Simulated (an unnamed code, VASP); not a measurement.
# Cross-check of O between VASP and the unnamed code

Aim: how closely do two programs agree when they are given the same cell, functional and k mesh?

Main program and level: unnamed code; plane waves, with VASP 6.6.1 beside it; single point at LDA.

**1. The structure**

The structure is trigonal, space group R-3m (No. 166). The conventional cell has a = 2.847 Å, b = 2.847 Å, c = 10.225 Å, α = 90.00°, β = 90.00°, γ = 120.00°. Nearest to O lie 1 O at 1.18 Å.

As a file:

```cif
data_structure
_symmetry_space_group_name_H-M 'R-3m:H'
_symmetry_Int_Tables_number 166
_cell_length_a 2.8467
_cell_length_b 2.8467
_cell_length_c 10.2249
_cell_angle_alpha 90.000
_cell_angle_beta 90.000
_cell_angle_gamma 120.000
_cell_volume 71.76
loop_
_atom_site_label
_atom_site_type_symbol
_atom_site_symmetry_multiplicity
_atom_site_Wyckoff_symbol
_atom_site_fract_x
_atom_site_fract_y
_atom_site_fract_z
_atom_site_occupancy
O1 O 6 c 0.00000 0.00000 0.94230 1
```

**2. VASP: single point, LDA**

With cell and atoms fixed, the geometry can't cause a difference; cores, projectors, grids and the points listed under the comparison can.

Lines of VASP's logs that name or quote its potential files are left out.

Contents of INCAR:

```
SYSTEM = O
PREC = Accurate
ENCUT = 400
EDIFF = 1E-05
NELM = 100
ISMEAR = 0
SIGMA = 0.05
LREAL = .FALSE.
ALGO = Normal
GGA = CA
NBANDS = 48
LWAVE = .FALSE.
LCHARG = .FALSE.
KPAR = 2
NCORE = 4
ICORELEVEL = 1
```

Contents of POSCAR:

```
O
1.0
   -1.4233490221      4.1088547053     -3.4083000000
    4.2700470663      0.8217709411      3.4083000000
    4.2700470663     -0.8217709411     -3.4083000000
O O
1 11
Direct
    0.5288500000      0.0993500000      0.7436000000
    0.0288500000      0.2660166667      0.4102666667
    0.5288500000      0.4326833333      0.0769333333
    0.0288500000      0.5993500000      0.7436000000
    0.5288500000      0.7660166667      0.4102666667
    0.0288500000      0.9326833333      0.0769333333
    0.9711500000      0.0673166667      0.9230666667
    0.4711500000      0.2339833333      0.5897333333
    0.9711500000      0.4006500000      0.2564000000
    0.4711500000      0.5673166667      0.9230666667
    0.9711500000      0.7339833333      0.5897333333
    0.4711500000      0.9006500000      0.2564000000
```

Contents of KPOINTS:

```
Automatic mesh
0
Gamma
3 3 3
0 0 0
```

PAW data sets: O and O (PBE family, release 64).

Launch:

```sh
> mpirun -np 8 vasp_std
```

Numbers of over 12 decimals in the logs are rounded to 6 here.

The log of the run:

```text
[banner, memory and clock lines left out]
running    8 mpi-ranks, on    1 nodes
 distrk:  each k-point on    4 cores,    2 groups
 distr:  one band on    4 cores,    1 groups

 POSCAR found type information on POSCAR O O
 POSCAR found :  2 types and      12 ions
|                                                                             |
|               ----> ADVICE to this user running VASP <----                  |
|                                                                             |
|     You enforced a specific xc type in the INCAR file but a different       |
|     [... a line on the potential file left out ...]
|     I HOPE YOU KNOW WHAT YOU ARE DOING!                                     |
|                                                                             |

 LDA part: xc-table for (Slater(with rela. corr.)+CA(PZ))
 , standard interpolation
 POSCAR, INCAR and KPOINTS ok, starting setup
 FFT: planning ... GRIDC
 FFT: planning ... GRID_SOFT
 FFT: planning ... GRID
 WAVECAR not read
 entering main loop
       N       E                     dE             d eps       ncg     rms          rms(c)
DAV:   1     0.377790187076E+03    0.37779E+03   -0.35053E+04  1368   0.116E+03
DAV:   2    -0.426866404270E+02   -0.42048E+03   -0.40887E+03  1656   0.301E+02
DAV:   3    -0.649113696440E+02   -0.22225E+02   -0.21901E+02  1552   0.728E+01
DAV:   4    -0.652086710619E+02   -0.29730E+00   -0.29664E+00  1680   0.838E+00
DAV:   5    -0.652138219098E+02   -0.51508E-02   -0.51492E-02  1552   0.112E+00    0.108E+01
DAV:   6    -0.635734833197E+02    0.16403E+01   -0.15718E+00  1568   0.690E+00    0.579E+00
DAV:   7    -0.631670008969E+02    0.40648E+00   -0.17777E+00  1568   0.694E+00    0.106E+00
DAV:   8    -0.631782987390E+02   -0.11298E-01   -0.19360E-01  1552   0.220E+00    0.534E-01
DAV:   9    -0.631798093597E+02   -0.15106E-02   -0.54017E-02  1792   0.597E-01    0.845E-01
DAV:  10    -0.631750276164E+02    0.47817E-02   -0.25466E-02  1568   0.490E-01    0.115E-01
DAV:  11    -0.631753919620E+02   -0.36435E-03   -0.38256E-03  1568   0.196E-01    0.261E-01
DAV:  12    -0.631750444648E+02    0.34750E-03   -0.21427E-03  1768   0.112E-01    0.604E-02
DAV:  13    -0.631750456023E+02   -0.11375E-05   -0.33717E-04  1296   0.506E-02    0.602E-02
DAV:  14    -0.631750205631E+02    0.25039E-04   -0.11559E-04  1216   0.343E-02    0.122E-02
DAV:  15    -0.631750195517E+02    0.10114E-05   -0.14581E-05   984   0.194E-02
   1 F= -.63175020E+02 E0= -.63166774E+02  d E =-.164913E-01
```

Hardware: 8 MPI ranks of Intel Xeon Platinum 8488C (Sapphire Rapids), shared host.

Parts of OUTCAR (step 2):

```text
ion  position               nearest neighbor table
   1  0.529  0.099  0.744-   8 1.18
   2  0.029  0.266  0.410-   9 1.18
   3  0.529  0.433  0.077-  10 1.18
   4  0.029  0.599  0.744-  11 1.18
   5  0.529  0.766  0.410-  12 1.18
   6  0.029  0.933  0.077-   7 1.18
   7  0.971  0.067  0.923-   6 1.18
   8  0.471  0.234  0.590-   1 1.18
   9  0.971  0.401  0.256-   2 1.18
  10  0.471  0.567  0.923-   3 1.18
  11  0.971  0.734  0.590-   4 1.18
  12  0.471  0.901  0.256-   5 1.18

  LATTYP: Found a triclinic cell.
 ALAT       =     5.5249541462
 B/A-ratio  =     1.7898524133
 C/A-ratio  =     1.0000000000
 COS(alpha) =     0.0049887654
 COS(beta)  =     0.4690477743
 COS(gamma) =     0.7466032998

 Subroutine GETGRP returns: Found  1 space group operations
 (whereof  1 operations were pure point group operations)

The static configuration has the point symmetry C_1 .

 Found     14 irreducible k-points:

   k-points           NKPTS =     14   k-points in BZ     NKDIM =     14   number of bands    NBANDS=     48

   dimension x,y,z NGX =    36 NGY =   36 NGZ =   36
   dimension x,y,z NGXF=    72 NGYF=   72 NGZF=   72

   ENCUT  =  400.0 eV  29.40 Ry    5.42 a.u.   9.01  9.01  9.01*2*pi/ulx,y,z

   NELECT =      72.0000    total number of electrons

 k-points in reciprocal lattice and weights: Automatic mesh
   0.00000000  0.00000000  0.00000000       0.037
   0.33333333  0.00000000 -0.00000000       0.074
  -0.00000000  0.33333333 -0.00000000       0.074
   0.33333333  0.33333333 -0.00000000       0.074
  -0.33333333  0.33333333 -0.00000000       0.074
   0.00000000 -0.00000000  0.33333333       0.074
   0.33333333 -0.00000000  0.33333333       0.074
  -0.33333333 -0.00000000  0.33333333       0.074
   0.00000000  0.33333333  0.33333333       0.074
[...]
0.33333333 -0.33333333  0.33333333       0.074
  -0.33333333 -0.33333333  0.33333333       0.074

 the core state eigenenergies are
   1-  1s   -509.7221
   2-  1s   -509.7208
   3-  1s   -509.7213
   4-  1s   -509.7204
   5-  1s   -509.7213
   6-  1s   -509.7225
   7-  1s   -509.7221
   8-  1s   -509.7218
   9-  1s   -509.7206
  10-  1s   -509.7210
  11-  1s   -509.7204
  12-  1s   -509.7213

 E-fermi :   0.1030

 k-point     1 :       0.0000    0.0000    0.0000
  band No.  band energies     occupation
    ...
     31      -0.8306      2.00000
     32      -0.8305      2.00000
     33      -0.6832      2.00000
     34      -0.6208      2.00000
     35      -0.6208      2.00000
     36       0.1294      0.45546
     37       0.1800      0.02935
     38       0.1801      0.02916
     39       0.5595      0.00000
     40       0.5596      0.00000
    ...

 k-point     2 :       0.3333    0.0000   -0.0000
  band No.  band energies     occupation
    ...
     32      -0.7218      2.00000
     33      -0.6242      2.00000
     34      -0.3931      2.00000
     35      -0.3748      2.00000
     36      -0.2438      2.00000
     37       0.1759      0.03937
     38       0.2490      0.00004
     39       0.2648      0.00000
     40       0.5126      0.00000
     41       0.5633      0.00000
    ...

 k-point     3 :      -0.0000    0.3333   -0.0000
  band No.  band energies     occupation
    ...
     32      -0.6337      2.00000
     33      -0.6170      2.00000
     34      -0.5990      2.00000
     35      -0.2429      2.00000
     36       0.0869      1.35137
     37       0.1864      0.01841
     38       0.2070      0.00328
     39       0.3590      0.00000
     40       0.3902      0.00000
     41       0.5056      0.00000
    ...

  Total      -21.3999041    -21.2744199     18.2764931      0.1593113     -0.0362115     -0.0249741
  in kB     -238.9020670   -237.5011996    204.0332496      1.7785035     -0.4042544     -0.2788037
  external PRESSURE =     -90.7900057 kB  Pullay stress =       0.0000000 kB

  energy-cutoff  :      400.00
  volume of cell :      143.52
      direct lattice vectors                 reciprocal lattice vectors
    -1.423349022  4.108854705 -3.408300000     0.000000000  0.202814018 -0.048900234
     4.270047066  0.821770941  3.408300000     0.117094728  0.135209346  0.114100545
     4.270047066 -0.821770941 -3.408300000     0.117094728 -0.067604673 -0.130400623

 POSITION                                       TOTAL-FORCE (eV/Angst)
 -----------------------------------------------------------------------------------
      2.84670      1.64354     -3.99828        -0.001212      0.014030     -3.574119
      2.84670     -0.00000     -0.58998        -0.001216      0.014069     -3.572329
      1.42335      2.46531     -0.58998        -0.001203      0.013954     -3.569790
      5.69340     -0.00000     -0.58998        -0.001287      0.013994     -3.573860
      4.27005      2.46531     -0.58998        -0.001317      0.013990     -3.573117
      4.27005      0.82177      2.81832        -0.001199      0.014002     -3.572860
      2.84670      3.28708     -6.22662         0.001256     -0.014022      3.572859
      2.84670      1.64354     -2.81832         0.001281     -0.013982      3.574074
      1.42335      4.10885     -2.81832         0.001248     -0.013979      3.572350
      5.69340      1.64354     -2.81832         0.001274     -0.014016      3.569725
      4.27005      4.10885     -2.81832         0.001235     -0.014045      3.573929
      4.27005      2.46531      0.58998         0.001140     -0.013997      3.573137
 -----------------------------------------------------------------------------------
    total drift:                                0.000008     -0.000010     -0.000198

  FREE ENERGIE OF THE ION-ELECTRON SYSTEM (eV)
  ---------------------------------------------------
  free  energy   TOTEN  =       -63.1750195517 eV

  energy  without entropy=      -63.1585282169  energy(sigma->0) =      -63.16677388

[... 3 further parts left out ...]
```

These are scalar-relativistic Kohn-Sham levels of the ground state, with no core hole, so they are not binding energies.

**3. The unnamed code: single point, LDA**

The unnamed code runs on its default PAW (the set named soft_2) files.

The same cell, functional (in two slightly different forms), mesh and smearing now go to the unnamed code, which takes its cutoff from its data sets.

Contents of input.yaml:

```yaml
crystal:
  lattice:
    - [-1.4233490221, 4.1088547053, -3.4083]
    - [4.2700470663, 0.8217709411, 3.4083]
    - [4.2700470663, -0.8217709411, -3.4083]
  atoms:
    - { symbol: O, position: [0.52885, 0.09935, 0.7436] }
    - { symbol: O, position: [0.02885, 0.2660166667, 0.4102666667] }
    - { symbol: O, position: [0.52885, 0.4326833333, 0.0769333333] }
    - { symbol: O, position: [0.02885, 0.59935, 0.7436] }
    - { symbol: O, position: [0.52885, 0.7660166667, 0.4102666667] }
    - { symbol: O, position: [0.02885, 0.9326833333, 0.0769333333] }
    - { symbol: O, position: [0.97115, 0.0673166667, 0.9230666667] }
    - { symbol: O, position: [0.47115, 0.2339833333, 0.5897333333] }
    - { symbol: O, position: [0.97115, 0.40065, 0.2564] }
    - { symbol: O, position: [0.47115, 0.5673166667, 0.9230666667] }
    - { symbol: O, position: [0.97115, 0.7339833333, 0.5897333333] }
    - { symbol: O, position: [0.47115, 0.90065, 0.2564] }
hamiltonian:
  xc: lda
  pseudopotentials: { kind: paw }
kpoints:
  mp_grid: { grid: [3, 3, 3] }
scf:
  occupations: { method: gaussian, width: 0.05 }
  n_extra_bands: 7
output:
  forces: true
  stress: true
  eigenvalues: true
```

Launch:

```sh
> dft run input.yaml --threads 4 --pin off --max-ram 9216MiB --backend cpu --events-out ev --progress --plain --runs-dir out
```

The log of the run:

```text
scf.n_extra_bands = 7 over 36 filled bands (N_el = 72.0): the run solves 43 bands
Engine: dft, aarch64-unknown-linux-gnu
Pseudopotentials: kind: paw
Pseudopotential: O, paw, valence charge 6, recommended cutoff 420 eV (normal), O.paw
Functional definition: SPW92
  exchange = slater_x
  correlation = pw_c
Crystal: 12 atoms, lattice volume = 143.517 Å³
Basis set: ecut = 420 eV, 2825 PW (Γ)
Bands: 43, of which v1, the nominal top of the filled ones, is band 36 counted from 1 (35 counted from 0)
Symmetry: 12 space group operations
Space group: R-3m (ITA 166), of the structure as read, at distance tolerance 5.2e-5 Å
k-points: 14 of 27
Non-local potential: O, projectors of the file, l = 0: 2, l = 1: 2, l = 2: 1
PAW form: soft (Blöchl's): semilocal exchange-correlation on the pseudo side does not see the compensation charge
PAW frozen core: O, regenerated for the run's functional, and the local potential with it (the file was generated under x = pbe(κ = 0.804, μ = 0.219515), c = pbe(β = 0.066725))
PAW one-centre angular grid: O, 110 points (default); XC on 64 Gauss nodes
Initial density: superposition of atomic densities (neutral atoms: chi_scale 0, normalization atom), corrected by the library's trained network
Initial wavefunctions: pseudopotential atomic-orbital guess
Functional: x = slater, c = lda
SCF iter   1: F=—  HF=-6628.671639 eV  |F-HF|=—  |Δ(HF+E_count)|=         —  Δρ=1.85e-2  dr2=3.72e-1  ethr=1.77e-3  ⟨swp⟩=7.4  Hψ=2474  notcnv=0
preconditioner: auto → LDOS  [metal: Δε(μ)=0.039 eV  Ē_g=8.995 eV  σ=0.050 eV  W_gap=0.42  n_scr=34 (ndim 8)  ℏωp=24.0 eV  f_vac=0.021  D(μ)=12.92/eV (n_scr^D=170)  β→1.0]
SCF iter   2: F=—  HF=-6628.534068 eV  |F-HF|=—  |Δ(HF+E_count)|=   1.38e-1  Δρ=5.77e-3  dr2=2.07e-2  ethr=5.17e-4  ⟨swp⟩=2.1  Hψ=1224  notcnv=0  defer=10
SCF iter   3: F=—  HF=-6628.534526 eV  |F-HF|=—  |Δ(HF+E_count)|=   4.58e-4  Δρ=2.67e-3  dr2=4.53e-3  ethr=2.88e-5  ⟨swp⟩=2.6  Hψ=999  notcnv=0  defer=10
SCF iter   4: F=—  HF=-6628.533028 eV  |F-HF|=—  |Δ(HF+E_count)|=   1.50e-3  Δρ=9.37e-4  dr2=3.32e-4  ethr=6.30e-6  ⟨swp⟩=2.1  Hψ=1010  notcnv=0  defer=10
SCF iter   5: F=—  HF=-6628.532940 eV  |F-HF|=—  |Δ(HF+E_count)|=   8.81e-5  Δρ=1.56e-4  dr2=1.20e-5  ethr=4.61e-7  ⟨swp⟩=2.0  Hψ=1089  notcnv=0  defer=10
SCF iter   6: F=—  HF=-6628.532928 eV  |F-HF|=—  |Δ(HF+E_count)|=   1.20e-5  Δρ=4.14e-5  dr2=7.88e-7  ethr=1.66e-8  ⟨swp⟩=3.0  Hψ=1018  notcnv=0  defer=10
SCF iter   7: F=-6628.532928 eV  HF=-6628.532928 eV  |F-HF|=8.77e-9  |Δ(HF+E_count)|=   1.87e-8  Δρ=7.64e-6  dr2=3.25e-8  ethr=1.39e-10  ⟨swp⟩=9.4  Hψ=2343  notcnv=0
SCF 1 converged in 7 iterations: F = -6628.532928 eV  dr2 = 3.25e-8
  greatest PAW one-centre occupation: 0.882 electrons in one spin orbital (limit 2), on the O atom at site 11 (counted from 0), in its partial waves of l = 0
SCF converged after 7 iterations
Free energy (F): -6628.532928 eV
Harris-Foulkes:  -6628.532928 eV  (|F-HF|=8.77e-9)
Internal energy: -6628.516266 eV  (E = F + TS)
E sigma→0 (E₀):  -6628.524597 eV
Entropy (-TS):   -0.016662 eV (-1.388 meV/atom)
Fermi energy:    2.076006 eV
--- Per-component energies (eV) ---
  E_band       = -632.199188
  E_kinetic    = 2037.945686
  E_local      = -5100.971806  (includes V_loc(G=0)·N_el)
  E_nonlocal   = 606.221012
  E_hartree    = 1665.352095
  E_xc         = -839.188218
  E_vxc        = -1078.178194  (∫ρ·V_xc dr)
  E_paw        = -1753.590582  (= ΣΔE_a)
  E_vpaw       = -427.950425  (= ΣTr[D̂ρ^β])
  E_aug_tail   = 0.028019  (compensation charges beyond the density's cutoff)
  E_ewald      = -3245.475531
  E_core_change = 1.163058  (= ΣΔE_core)
  E_smearing   = -0.016662  (= −TS)
  E_closure    = -0.000000  (closes the sum)
  Σ components = -6628.532928   (vs F -6628.532928, Δ=0.00e0)
--- Forces (eV/Å), atoms counted from 1 ---
  atom   1  O     -0.00219494     0.01561889    -1.38382102
  atom   2  O     -0.00219494     0.01561889    -1.38382102
  atom   3  O     -0.00219494     0.01561889    -1.38382102
  atom   4  O     -0.00219494     0.01561889    -1.38382102
  atom   5  O     -0.00219494     0.01561889    -1.38382102
  atom   6  O     -0.00219494     0.01561889    -1.38382102
  atom   7  O      0.00219494    -0.01561889     1.38382102
  atom   8  O      0.00219494    -0.01561889     1.38382102
  atom   9  O      0.00219494    -0.01561889     1.38382102
  atom  10  O      0.00219494    -0.01561889     1.38382102
  atom  11  O      0.00219494    -0.01561889     1.38382102
  atom  12  O      0.00219494    -0.01561889     1.38382102
  max |Σ_I F_I| component: 8.88e-16 eV/Å
--- Stress (GPa, compression-positive) ---
      -11.811809       0.148031      -0.008783
        0.148031     -11.735150      -0.059694
       -0.008783      -0.059694      12.496971
  P = ⅓ Tr σ = -3.6833 GPa (-36.833 kbar)
--- Band table (eV; the first three rows and the last of 14) ---
  k-point 0: bands = [... 32 lower, 1.2876, 1.3479, 1.3479, 2.1100, 2.1511, 2.1511, 2.5328, 2.5328, ... 3 higher]
  k-point 1: bands = [... 32 lower, 1.2115, 1.2663, 2.1071, 2.1119, 2.1381, 2.1921, 2.4813, 2.5256, ... 3 higher]
  k-point 2: bands = [... 32 lower, 1.3443, 1.3588, 1.7312, 2.0583, 2.1582, 2.1816, 2.3341, 2.3675, ... 3 higher]
  k-point 13: bands = [... 32 lower, 0.9309, 1.3778, 1.8741, 1.8811, 2.3649, 2.3705, 2.4892, 2.5183, ... 3 higher]
```

Run time: 1.5 s. Hardware: 4 threads of Arm Neoverse V1, shared host; peak memory 0.44 GiB; 5.3 s of CPU time.

The run ends at a pressure of -3.68 GPa, with forces up to 1.4 eV/Å.

**4. Comparison**

Known differences besides the PAW data sets themselves: the two LDA forms differ slightly; the cutoff is 420 eV in the unnamed code and 400 eV in VASP; the unnamed code makes its cores anew for this functional, VASP keeps those of its PBE data sets. Total energies have different zeros and are not compared.

The two programs side by side:

| quantity | unnamed code | VASP | difference |
| --- | --- | --- | --- |
| pressure (GPa) | -3.68 | -9.08 | +5.40 |

Forces on 10 of the 12 atoms, picked by the larger force of the two programs (eV/Å; atoms numbered as in POSCAR):

| atom | unnamed code x, y, z | VASP x, y, z |
| --- | --- | --- |
| O1 | -0.002, 0.016, -1.384 | -0.001, 0.014, -3.574 |
| O2 | -0.002, 0.016, -1.384 | -0.001, 0.014, -3.572 |
| O4 | -0.002, 0.016, -1.384 | -0.001, 0.014, -3.574 |
| O5 | -0.002, 0.016, -1.384 | -0.001, 0.014, -3.573 |
| O6 | -0.002, 0.016, -1.384 | -0.001, 0.014, -3.573 |
| O7 | 0.002, -0.016, 1.384 | 0.001, -0.014, 3.573 |
| O8 | 0.002, -0.016, 1.384 | 0.001, -0.014, 3.574 |
| O9 | 0.002, -0.016, 1.384 | 0.001, -0.014, 3.572 |
| O11 | 0.002, -0.016, 1.384 | 0.001, -0.014, 3.574 |
| O12 | 0.002, -0.016, 1.384 | 0.001, -0.014, 3.573 |

The forces differ by 1264 meV/Å r.m.s., which is 61.3 % of the r.m.s. force of 2.06 eV/Å (both taken over all components). The unnamed code's pressure holds a Pulay correction of 1.54 GPa; VASP's holds none.

**5. Further runs**

The difference is large enough to ask for its cause, so further runs change the set-up of one program at a time, as the table lists.

| run | r.m.s. force difference (% of the r.m.s. force) |
| --- | --- |
| as above | 61 |
| cores kept as stored, as VASP does, whose cores stay as stored | 56 |
| unnamed code's larger PAW set (cutoff 900 eV) | 51 |
| norm-conserving potentials (cutoff 1143 eV) | 58 |

Wall times of the further runs, in the table's order: the unnamed code 2 s, the unnamed code 6.1 s and the unnamed code 5.7 s, on 4 threads of Arm Neoverse V1, shared host.

**6. Summary of results**

| Property | Result |
| --- | --- |
| r.m.s. force difference (single point, LDA) | 61 % of the r.m.s. force |
| difference in pressure (single point, LDA) | 5.4 GPa |

The r.m.s. force difference is 61 % of the r.m.s. force (single point, LDA), beyond the 3 % picked in this series as the mark of a large difference. Also far apart in the single point, LDA pair: the difference in pressure, 5.4 GPa. For single point, LDA: no further run halves the r.m.s. force difference; only the unnamed code's side was varied, and the unnamed code's runs with other potentials lie closer to each other than to VASP, which for this quantity points to VASP's side; this was not tested here. 1 further run on this material is not shown. How closely two codes agree says nothing of how well the functional describes the real material.

[Lines on the potential files, build, host, timing and source positions are cut from VASP's logs without a mark.]

[Logs are printed without paths, hosts, clocks, repeated set-up lines and the standing remarks that a program may print on its own settings, such as how far it seeks lower states.]

[Hosts, paths, dates, database ids (printed as entryN), source tags and the programs' standing remarks are cut or masked in the printed files.]
